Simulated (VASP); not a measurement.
# ZrSe3 with PBEsol: from relaxation to properties, part 3 of 7

Wanted: the relaxed cell of ZrSe3 and its properties. The start is a cell from a database of measured crystal structures.

VASP 6.6.1; PBEsol; plane waves and PAW (Zr_sv, Se).

So far, gap on the k-mesh (eV): step 2 (full relaxation (PBEsol)) 0.0472; step 3 (second relaxation) 0.0471.

### Step 5. Bands along the symmetry lines (PBEsol)

The mesh alone shows little of the dispersion and can miss band extrema, so KPOINTS_OPT adds a path through the symmetry points after the self-consistent cycle.

Input file INCAR:

```
SYSTEM = ZrSe3
PREC = Accurate
ENCUT = 400
EDIFF = 1E-06
NELM = 100
ISMEAR = 0
SIGMA = 0.05
LREAL = .FALSE.
ALGO = Normal
GGA = PS
NBANDS = 50
LASPH = .TRUE.
LORBIT = 11
LWAVE = .FALSE.
LCHARG = .FALSE.
KPAR = 4
```

Input file POSCAR:

```
ZrSe3
1.0
    5.3770615944      0.0000000000      0.0014213596
    0.0000000000      3.7275229359      0.0000000000
   -1.2192525471      0.0000000000      9.3500413256
Zr Se
2 6
Direct
    0.2855363512      0.2500000000      0.6572400187
    0.7144636488      0.7500000000      0.3427599813
    0.7630953288      0.2500000000      0.5561064748
    0.2369046712      0.7500000000      0.4438935252
    0.4515399475      0.2500000000      0.1749016445
    0.5484600525      0.7500000000      0.8250983555
    0.8931627708      0.2500000000      0.1697331022
    0.1068372292      0.7500000000      0.8302668978
```

Input file KPOINTS:

```
Automatic mesh
0
Gamma
4 5 2
0 0 0
```

Input file KPOINTS_OPT:

```
Line mode
12
Line-mode
Reciprocal
  0.00000000   0.00000000   0.00000000 GAMMA
  0.00000000   0.00000000   0.50000000 Y

  0.00000000   0.00000000   0.50000000 Y
 -0.47105003   0.00000000   0.60659440 H

 -0.47105003   0.00000000   0.60659440 H
 -0.50000000   0.00000000   0.50000000 C

 -0.50000000   0.00000000   0.50000000 C
 -0.50000000   0.50000000   0.50000000 E

 -0.50000000   0.50000000   0.50000000 E
 -0.52894997   0.50000000   0.39340560 M1

 -0.52894997   0.50000000   0.39340560 M1
 -0.50000000   0.50000000   0.00000000 A

 -0.50000000   0.50000000   0.00000000 A
 -0.50000000   0.00000000   0.00000000 X

 -0.50000000   0.00000000   0.00000000 X
 -0.52894997   0.00000000   0.39340560 H1

 -0.47105003   0.50000000   0.60659440 M
  0.00000000   0.50000000   0.50000000 D

  0.00000000   0.50000000   0.50000000 D
  0.00000000   0.50000000   0.00000000 Z

  0.00000000   0.00000000   0.50000000 Y
  0.00000000   0.50000000   0.50000000 D
```

The projector-augmented-wave data sets are Zr_sv and Se (PBE family, release 64).

The run is started by

```console
$ mpirun -np 4 vasp_std
```

Log:

```text
[... set-up lines as in an earlier step ...]
 entering main loop
       N       E                     dE             d eps       ncg     rms          rms(c)
DAV:   1     0.367706390858E+03    0.36771E+03   -0.23671E+04  1808   0.890E+02
DAV:   2    -0.200891400544E+02   -0.38780E+03   -0.36993E+03  2198   0.244E+02
DAV:   3    -0.504428163128E+02   -0.30354E+02   -0.29954E+02  2568   0.582E+01
DAV:   4    -0.525186698736E+02   -0.20759E+01   -0.20588E+01  2704   0.119E+01
DAV:   5    -0.525933603599E+02   -0.74690E-01   -0.74686E-01  2392   0.177E+00    0.211E+01
DAV:   6    -0.501517420555E+02    0.24416E+01   -0.33230E+00  2034   0.889E+00    0.884E+00
DAV:   7    -0.499520115882E+02    0.19973E+00   -0.82643E-01  2320   0.342E+00    0.348E+00
DAV:   8    -0.499416441336E+02    0.10367E-01   -0.14919E-01  2224   0.137E+00    0.930E-01
DAV:   9    -0.499388247518E+02    0.28194E-02   -0.14924E-02  2114   0.515E-01    0.304E-01
DAV:  10    -0.499385280477E+02    0.29670E-03   -0.26729E-03  2344   0.244E-01    0.138E-01
DAV:  11    -0.499385513077E+02   -0.23260E-04   -0.45079E-04  2062   0.858E-02    0.434E-02
DAV:  12    -0.499385696845E+02   -0.18377E-04   -0.94566E-05  2272   0.342E-02    0.257E-02
DAV:  13    -0.499385732940E+02   -0.36095E-05   -0.88673E-06  2158   0.119E-02    0.877E-03
DAV:  14    -0.499385752202E+02   -0.19263E-05   -0.26355E-06  1960   0.862E-03    0.275E-03
DAV:  15    -0.499385751317E+02    0.88495E-07   -0.37533E-07  1244   0.229E-03
   1 F= -.49938575E+02 E0= -.49937713E+02  d E =-.172500E-02
 Start KPOINTS_OPT (optional k-point list driver)
k-point batch [1-18\132]
       N       E                     dE             ncg
DAV:   1    -0.848742673994E+03   -0.44440E+04     1848
DAV:   2    -0.779872580418E+04   -0.69500E+04     2168
DAV:   3    -0.835282639264E+04   -0.55410E+03     2600
DAV:   4    -0.839189071744E+04   -0.39064E+02     2688
DAV:   5    -0.839327651658E+04   -0.13858E+01     2446
DAV:   6    -0.839328458565E+04   -0.80691E-02     2486
DAV:   7    -0.839328474144E+04   -0.15579E-03     2502
DAV:   8    -0.839328474422E+04   -0.27751E-05     2084
DAV:   9    -0.839328474430E+04   -0.85874E-07     1446
[...]
k-point batch [127-132\132]
       N       E                     dE             ncg
DAV:   1     0.117434851252E+05   -0.84570E+04      624
DAV:   2     0.949542035083E+04   -0.22481E+04      734
DAV:   3     0.931680753177E+04   -0.17861E+03      856
DAV:   4     0.930541661421E+04   -0.11391E+02      880
DAV:   5     0.930511138368E+04   -0.30523E+00      800
DAV:   6     0.930510968883E+04   -0.16949E-02      856
DAV:   7     0.930510966414E+04   -0.24687E-04      824
DAV:   8     0.930510966386E+04   -0.28265E-06      640
```

Run time: 2.4 min. Hardware: 4 MPI ranks of AMD EPYC 7R32 (Zen 2), shared host; peak memory 1.3 GiB; 9.4 min of CPU time.

OUTCAR, selected parts (step 5):

```text
   k-points           NKPTS =     18   k-points in BZ     NKDIM =     18   number of bands    NBANDS=     50

   NELECT =      60.0000    total number of electrons

 E-fermi :   4.8929

 k-point     1 :       0.0000    0.0000    0.0000
  band No.  band energies     occupation
    ...
     26       4.0387      2.00000
     27       4.0822      2.00000
     28       4.1556      2.00000
     29       4.6286      2.00000
     30       4.8804      1.27777
     31       5.4762      0.00000
     32       5.8303      0.00000
     33       7.5018      0.00000
     34       7.6785      0.00000
     35       7.9063      0.00000
    ...

  Total       -0.0039502     -0.0095039      0.0237995      0.0000000      0.0000000      0.0054101
  in kB       -0.0337702     -0.0812494      0.2034626      0.0000000      0.0000000      0.0462508
  external PRESSURE =       0.0294810 kB  Pullay stress =       0.0000000 kB

 POSITION                                       TOTAL-FORCE (eV/Angst)
 -----------------------------------------------------------------------------------
      0.73400      0.93188      6.14563        -0.001090      0.000000      0.004546
      3.42380      2.79564      3.20584         0.001090      0.000000     -0.004546
      3.42518      0.93188      5.20070         0.001010     -0.000000     -0.004900
      0.73263      2.79564      4.15076        -0.001010      0.000000      0.004900
      2.21471      0.93188      1.63598        -0.002197      0.000000      0.002247
      1.94310      2.79564      7.71548         0.002197      0.000000     -0.002247
      4.59564      0.93188      1.58828         0.005259      0.000000     -0.000829
     -0.43783      2.79564      7.76318        -0.005259      0.000000      0.000829
 -----------------------------------------------------------------------------------
    total drift:                                0.000000     -0.000000      0.000000

  FREE ENERGIE OF THE ION-ELECTRON SYSTEM (eV)
  ---------------------------------------------------
  free  energy   TOTEN  =       -49.9385751317 eV

  energy  without entropy=      -49.9368501296  energy(sigma->0) =      -49.93771263

[... 9 parts as in an earlier step ...]

[... 7 further parts left out ...]
```

Spin-orbit coupling is off here; it would split degenerate levels.

Numbers from this step:

* bands: 50
* pressure: 0.002948 GPa
* least gap on mesh and path: 0.04710 eV
* least direct gap on mesh and path: 0.4730 eV
* least direct gap at k: 0, 0, 0.4091

Electronic bands along the path, in eV, zero at the valence-band top; v1 is the highest filled band, c1 the lowest empty one:

| point | v4 | v3 | v2 | v1 | c1 | c2 | c3 | c4 |
| --- | --- | --- | --- | --- | --- | --- | --- | --- |
| Γ | -0.80 | -0.72 | -0.25 | 0.00 | 0.60 | 0.95 | 2.62 | 2.80 |
| 0.45 of the way | -0.84 | -0.73 | -0.27 | -0.04 | 0.45 | 1.08 | 2.64 | 2.77 |
| Y | -0.83 | -0.74 | -0.29 | -0.09 | 0.38 | 1.15 | 2.63 | 2.78 |
| 0.45 of the way | -1.17 | -0.69 | -0.67 | -0.17 | 0.62 | 1.19 | 1.88 | 2.25 |
| H | -1.63 | -0.96 | -0.50 | -0.49 | 0.10 | 0.32 | 1.09 | 1.21 |
| 0.45 of the way | -1.63 | -1.04 | -0.52 | -0.50 | 0.09 | 0.29 | 1.09 | 1.21 |
| C | -1.61 | -1.07 | -0.52 | -0.50 | 0.09 | 0.27 | 1.09 | 1.21 |
| 0.45 of the way | -1.42 | -1.27 | -1.11 | -1.08 | 0.09 | 0.25 | 1.96 | 2.06 |
| E | -1.76 | -1.76 | -1.56 | -1.56 | 0.24 | 0.24 | 2.46 | 2.46 |
| 0.45 of the way | -1.76 | -1.76 | -1.56 | -1.56 | 0.25 | 0.25 | 2.46 | 2.46 |
| M1 | -1.77 | -1.77 | -1.56 | -1.56 | 0.29 | 0.29 | 2.43 | 2.43 |
| 0.45 of the way | -1.84 | -1.84 | -1.53 | -1.53 | 0.25 | 0.25 | 2.39 | 2.39 |
| A | -1.93 | -1.93 | -1.50 | -1.50 | 0.24 | 0.24 | 2.37 | 2.37 |
| 0.55 of the way | -1.34 | -1.31 | -1.23 | -1.06 | 0.05 | 0.28 | 1.85 | 1.90 |
| X | -1.17 | -0.79 | -0.45 | -0.38 | 0.12 | 0.40 | 1.07 | 1.19 |
| 0.45 of the way | -1.32 | -0.82 | -0.47 | -0.40 | 0.13 | 0.34 | 1.08 | 1.20 |
| H1 | -1.63 | -0.96 | -0.50 | -0.49 | 0.10 | 0.32 | 1.09 | 1.21 |
| jump to M | -1.77 | -1.77 | -1.56 | -1.56 | 0.29 | 0.29 | 2.43 | 2.43 |
| 0.45 of the way | -1.67 | -1.67 | -1.46 | -1.46 | 2.04 | 2.04 | 2.26 | 2.26 |
| D | -1.98 | -1.98 | -1.30 | -1.30 | 2.32 | 2.32 | 2.80 | 2.80 |
| 0.45 of the way | -1.86 | -1.86 | -1.31 | -1.31 | 2.31 | 2.31 | 2.80 | 2.80 |
| Z | -1.74 | -1.74 | -1.31 | -1.31 | 2.29 | 2.29 | 2.79 | 2.79 |
| jump to Y | -0.83 | -0.74 | -0.29 | -0.09 | 0.38 | 1.15 | 2.63 | 2.78 |
| 0.55 of the way | -1.48 | -1.19 | -1.15 | -1.12 | 1.67 | 2.17 | 2.51 | 2.82 |
| D | -1.98 | -1.98 | -1.30 | -1.30 | 2.32 | 2.32 | 2.80 | 2.80 |

Of the projections kept (Zr, Se), the largest for each band there; the rest of the weight can lie on other orbitals:

| point | v4 | v3 | v2 | v1 | c1 | c2 | c3 | c4 |
| --- | --- | --- | --- | --- | --- | --- | --- | --- |
| Γ | Se 0.88 | Se 0.64 | Se 0.73 | Se 0.92 | Zr 0.70 | Zr 0.86 | Zr 0.71 | Zr 0.86 |
| Y | Se 0.60 | Se 0.64 | Se 0.73 | Se 0.89 | Zr 0.86 | Zr 0.78 | Zr 0.70 | Zr 0.87 |
| H | Se 0.84 | Se 0.79 | Se 0.87 | Se 0.84 | Se 0.89 | Se 0.83 | Zr 0.76 | Zr 0.74 |
| C | Se 0.87 | Se 0.77 | Se 0.87 | Se 0.84 | Se 0.89 | Se 0.85 | Zr 0.78 | Zr 0.74 |
| E | Se 0.74 | Se 0.74 | Se 0.70 | Se 0.70 | Se 0.91 | Se 0.91 | Zr 0.82 | Zr 0.82 |
| M1 | Se 0.75 | Se 0.75 | Se 0.71 | Se 0.71 | Se 0.91 | Se 0.91 | Zr 0.82 | Zr 0.82 |

The path finds the gap of the mesh within 0.02 eV, so the mesh comes close to both band edges.

### Step 6. Density of states (PBEsol)

A density of states needs more k-points than a total energy; ISMEAR = -5 takes tetrahedra, and LORBIT projects the states on the PAW spheres. The mesh is finer than in the run before.

Changes to INCAR since step 5:

```diff
@@ -5,3 +5,3 @@
 NELM = 100
-ISMEAR = 0
+ISMEAR = -5
 SIGMA = 0.05
@@ -16 +16,2 @@
 KPAR = 4
+NEDOS = 2001
```

POSCAR is that of step 5.

Input file KPOINTS:

```
Automatic mesh
0
Gamma
6 8 3
0 0 0
```

The run is started by

```console
$ mpirun -np 4 vasp_std
```

Log:

```text
[... set-up lines as in an earlier step ...]
 entering main loop
       N       E                     dE             d eps       ncg     rms          rms(c)
DAV:   1     0.365738449470E+03    0.36574E+03   -0.23766E+04  5112   0.890E+02
DAV:   2    -0.203218713003E+02   -0.38606E+03   -0.36915E+03  6072   0.243E+02
DAV:   3    -0.505333413713E+02   -0.30211E+02   -0.29814E+02  7104   0.576E+01
DAV:   4    -0.525554465868E+02   -0.20221E+01   -0.20055E+01  7464   0.118E+01
DAV:   5    -0.526205458089E+02   -0.65099E-01   -0.65095E-01  6606   0.176E+00    0.211E+01
DAV:   6    -0.501923360279E+02    0.24282E+01   -0.34446E+00  5536   0.888E+00    0.886E+00
DAV:   7    -0.499927236762E+02    0.19961E+00   -0.82265E-01  6532   0.341E+00    0.348E+00
DAV:   8    -0.499825718853E+02    0.10152E-01   -0.15705E-01  6296   0.138E+00    0.892E-01
DAV:   9    -0.499790741781E+02    0.34977E-02   -0.13177E-02  5934   0.502E-01    0.301E-01
DAV:  10    -0.499790806756E+02   -0.64975E-05   -0.28293E-03  6312   0.214E-01    0.122E-01
DAV:  11    -0.499791089518E+02   -0.28276E-04   -0.24285E-04  6458   0.546E-02    0.411E-02
DAV:  12    -0.499791288175E+02   -0.19866E-04   -0.40366E-05  6072   0.268E-02    0.199E-02
DAV:  13    -0.499791290910E+02   -0.27348E-06   -0.36531E-06  5594   0.790E-03
   1 F= -.49979129E+02 E0= -.49979129E+02  d E =0.000000E+00
```

The job ended after 68 s (4 MPI ranks; peak memory 1.4 GiB).

Parts of OUTCAR (step 6):

```text
   k-points           NKPTS =     50   k-points in BZ     NKDIM =     50   number of bands    NBANDS=     50

   NELECT =      60.0000    total number of electrons

 E-fermi :   4.9161

 k-point     1 :       0.0000    0.0000    0.0000
  band No.  band energies     occupation
    ...
     26       4.0342      2.00000
     27       4.0850      2.00000
     28       4.1503      2.00000
     29       4.6344      2.00000
     30       4.8885      2.00000
     31       5.4799      0.00000
     32       5.8370      0.00000
     33       7.5068      0.00000
     34       7.6851      0.00000
     35       7.9068      0.00000
    ...

  Total       -0.4896000     -0.1042119      0.2795651      0.0000000      0.0000000     -0.0124099
  in kB       -4.1856042     -0.8909108      2.3900103      0.0000000      0.0000000     -0.1060927
  external PRESSURE =      -0.8955016 kB  Pullay stress =       0.0000000 kB

 POSITION                                       TOTAL-FORCE (eV/Angst)
 -----------------------------------------------------------------------------------
      0.73400      0.93188      6.14563        -0.000612      0.000000     -0.062006
      3.42380      2.79564      3.20584         0.000612      0.000000      0.062006
      3.42518      0.93188      5.20070         0.001725      0.000000     -0.023265
      0.73263      2.79564      4.15076        -0.001725     -0.000000      0.023265
      2.21471      0.93188      1.63598        -0.011540      0.000000     -0.029539
      1.94310      2.79564      7.71548         0.011540      0.000000      0.029539
      4.59564      0.93188      1.58828         0.013594      0.000000     -0.030368
     -0.43783      2.79564      7.76318        -0.013594      0.000000      0.030368
 -----------------------------------------------------------------------------------
    total drift:                                0.000000     -0.000000      0.000000

  FREE ENERGIE OF THE ION-ELECTRON SYSTEM (eV)
  ---------------------------------------------------
  free  energy   TOTEN  =       -49.9791290910 eV

  energy  without entropy=      -49.9791290910  energy(sigma->0) =      -49.97912909

[... 7 parts as in an earlier step ...]

[... 9 further parts left out ...]
```

This step gave:

```
SCF cycles                     : 13
irreducible k-points           : 50
free energy (TOTEN)            : -49.98 eV
Fermi energy                   : 4.916 eV
pressure                       : -0.08955 GPa
conduction bottom at k         : 0.5, 0.25, 0
least direct gap at k          : 0, 0, 0.3333
gap on the k-mesh              : 0.04740 eV
least direct gap on the k-mesh : 0.4714 eV
```

The density of states has structure finer than the step of the table below, so its rows give means over 0.5 eV, whole bins alone (the curve runs from -12.0 to 2.87 eV). Peaks (eV: height): total -2.72: 8.93, -1.75: 8.73, -1.37: 13.4, 2.67: 8.82; Se p -2.72: 3.87, -2.14: 3.30, -1.75: 3.90, -1.37: 6.00; Zr d -3.20: 0.993, -1.37: 1.77, 2.29: 4.69, 2.67: 5.18; Se s -11.87: 4.22, -11.19: 3.54; Se d -3.20: 0.0774, -1.37: 0.0808, 2.29: 0.262.

States under -12.0 eV and over 2.9 eV are left out. Density of states against energy, zero at the valence-band top; means over each step; values in states/eV/cell:

| energy (eV) | total | Se p | Zr d | Se s | Se d | Zr s |
| --- | --- | --- | --- | --- | --- | --- |
| -11.5 | 3.63 | 0.0499 | 0.0383 | 2.68 | 0.00471 | 0.00113 |
| -11.0 | 1.64 | 0.0150 | 0.0185 | 1.24 | 0.00334 | 1.1e-4 |
| -10.5 | 0 | 0 | 0 | 0 | 0 | 0 |
| -10.0 | 0 | 0 | 0 | 0 | 0 | 0 |
| -9.5 | 0 | 0 | 0 | 0 | 0 | 0 |
| -9.0 | 0 | 0 | 0 | 0 | 0 | 0 |
| -8.5 | 0 | 0 | 0 | 0 | 0 | 0 |
| -8.0 | 0 | 0 | 0 | 0 | 0 | 0 |
| -7.5 | 0 | 0 | 0 | 0 | 0 | 0 |
| -7.0 | 0 | 0 | 0 | 0 | 0 | 0 |
| -6.5 | 0.00166 | 7.5e-4 | 6.4e-5 | 3.5e-5 | 6.4e-6 | 1.6e-5 |
| -6.0 | 0.787 | 0.367 | 0.0278 | 0.0195 | 0.00335 | 0.00421 |
| -5.5 | 2.71 | 1.22 | 0.0983 | 0.0724 | 0.0141 | 0.0321 |
| -5.0 | 5.15 | 1.98 | 0.194 | 0.0985 | 0.0281 | 0.206 |
| -4.5 | 4.72 | 1.82 | 0.254 | 0.104 | 0.0285 | 0.0991 |
| -4.0 | 6.78 | 2.74 | 0.449 | 0.175 | 0.0536 | 0.0681 |
| -3.5 | 6.16 | 2.51 | 0.591 | 0.116 | 0.0576 | 0.0538 |
| -3.0 | 7.28 | 3.09 | 0.788 | 0.0986 | 0.0693 | 0.0358 |
| -2.5 | 5.59 | 2.41 | 0.555 | 0.0493 | 0.0413 | 0.0267 |
| -2.0 | 6.39 | 2.82 | 0.741 | 0.0472 | 0.0449 | 0.0191 |
| -1.5 | 9.42 | 4.24 | 1.16 | 0.0702 | 0.0631 | 0.0295 |
| -1.0 | 6.65 | 3.10 | 0.877 | 0.0498 | 0.0459 | 0.0198 |
| -0.5 | 2.16 | 1.08 | 0.277 | 0.00958 | 0.0131 | 0.00439 |
| 0.0 | 0.446 | 0.219 | 0.0420 | 0.0101 | 0.00811 | 2.3e-4 |
| 0.5 | 1.59 | 0.597 | 0.249 | 0.0580 | 0.0549 | 0.00618 |
| 1.0 | 2.41 | 0.707 | 0.660 | 0.0630 | 0.0809 | 0.0113 |
| 1.5 | 3.02 | 0.665 | 1.18 | 0.0567 | 0.0918 | 0.0110 |
| 2.0 | 4.49 | 0.537 | 2.28 | 0.113 | 0.133 | 0.0178 |
| 2.5 | 7.81 | 0.842 | 4.40 | 0.168 | 0.197 | 0.0286 |

Force by atom:

| atom | x (eV/Å) | y (eV/Å) | z (eV/Å) | size |
| --- | --- | --- | --- | --- |
| Zr1 | -0.0006 | 0.0000 | -0.0620 | 0.0620 |
| Zr2 | 0.0006 | 0.0000 | 0.0620 | 0.0620 |
| Se3 | 0.0017 | 0.0000 | -0.0233 | 0.0233 |
| Se4 | -0.0017 | 0.0000 | 0.0233 | 0.0233 |
| Se5 | -0.0115 | 0.0000 | -0.0295 | 0.0317 |
| Se6 | 0.0115 | 0.0000 | 0.0295 | 0.0317 |
| Se7 | 0.0136 | 0.0000 | -0.0304 | 0.0333 |
| Se8 | -0.0136 | 0.0000 | 0.0304 | 0.0333 |

The gap on this mesh is 0.05 eV. In the top eV of the valence band the largest shares in the PAW spheres are Se p 49 % and Zr d 13 %. The rest lies in smaller channels or between the spheres.

(Continued in part 4 of 7.)

[Lines on the potential files, build, host, timing and source positions are cut from VASP's logs without a mark.]

[Logs are printed without paths, hosts, clocks, repeated set-up lines and the standing remarks that a program may print on its own settings, such as how far it seeks lower states.]

[Hosts, paths, dates, database ids (printed as entryN), source tags and the programs' standing remarks are cut or masked in the printed files.]

[A measured line is paired with the nearest computed mode of its activity, which favours agreement.]

[In band tables of VASP the shares of atoms and orbitals are scaled to a sum of 1 inside the atoms' spheres.]
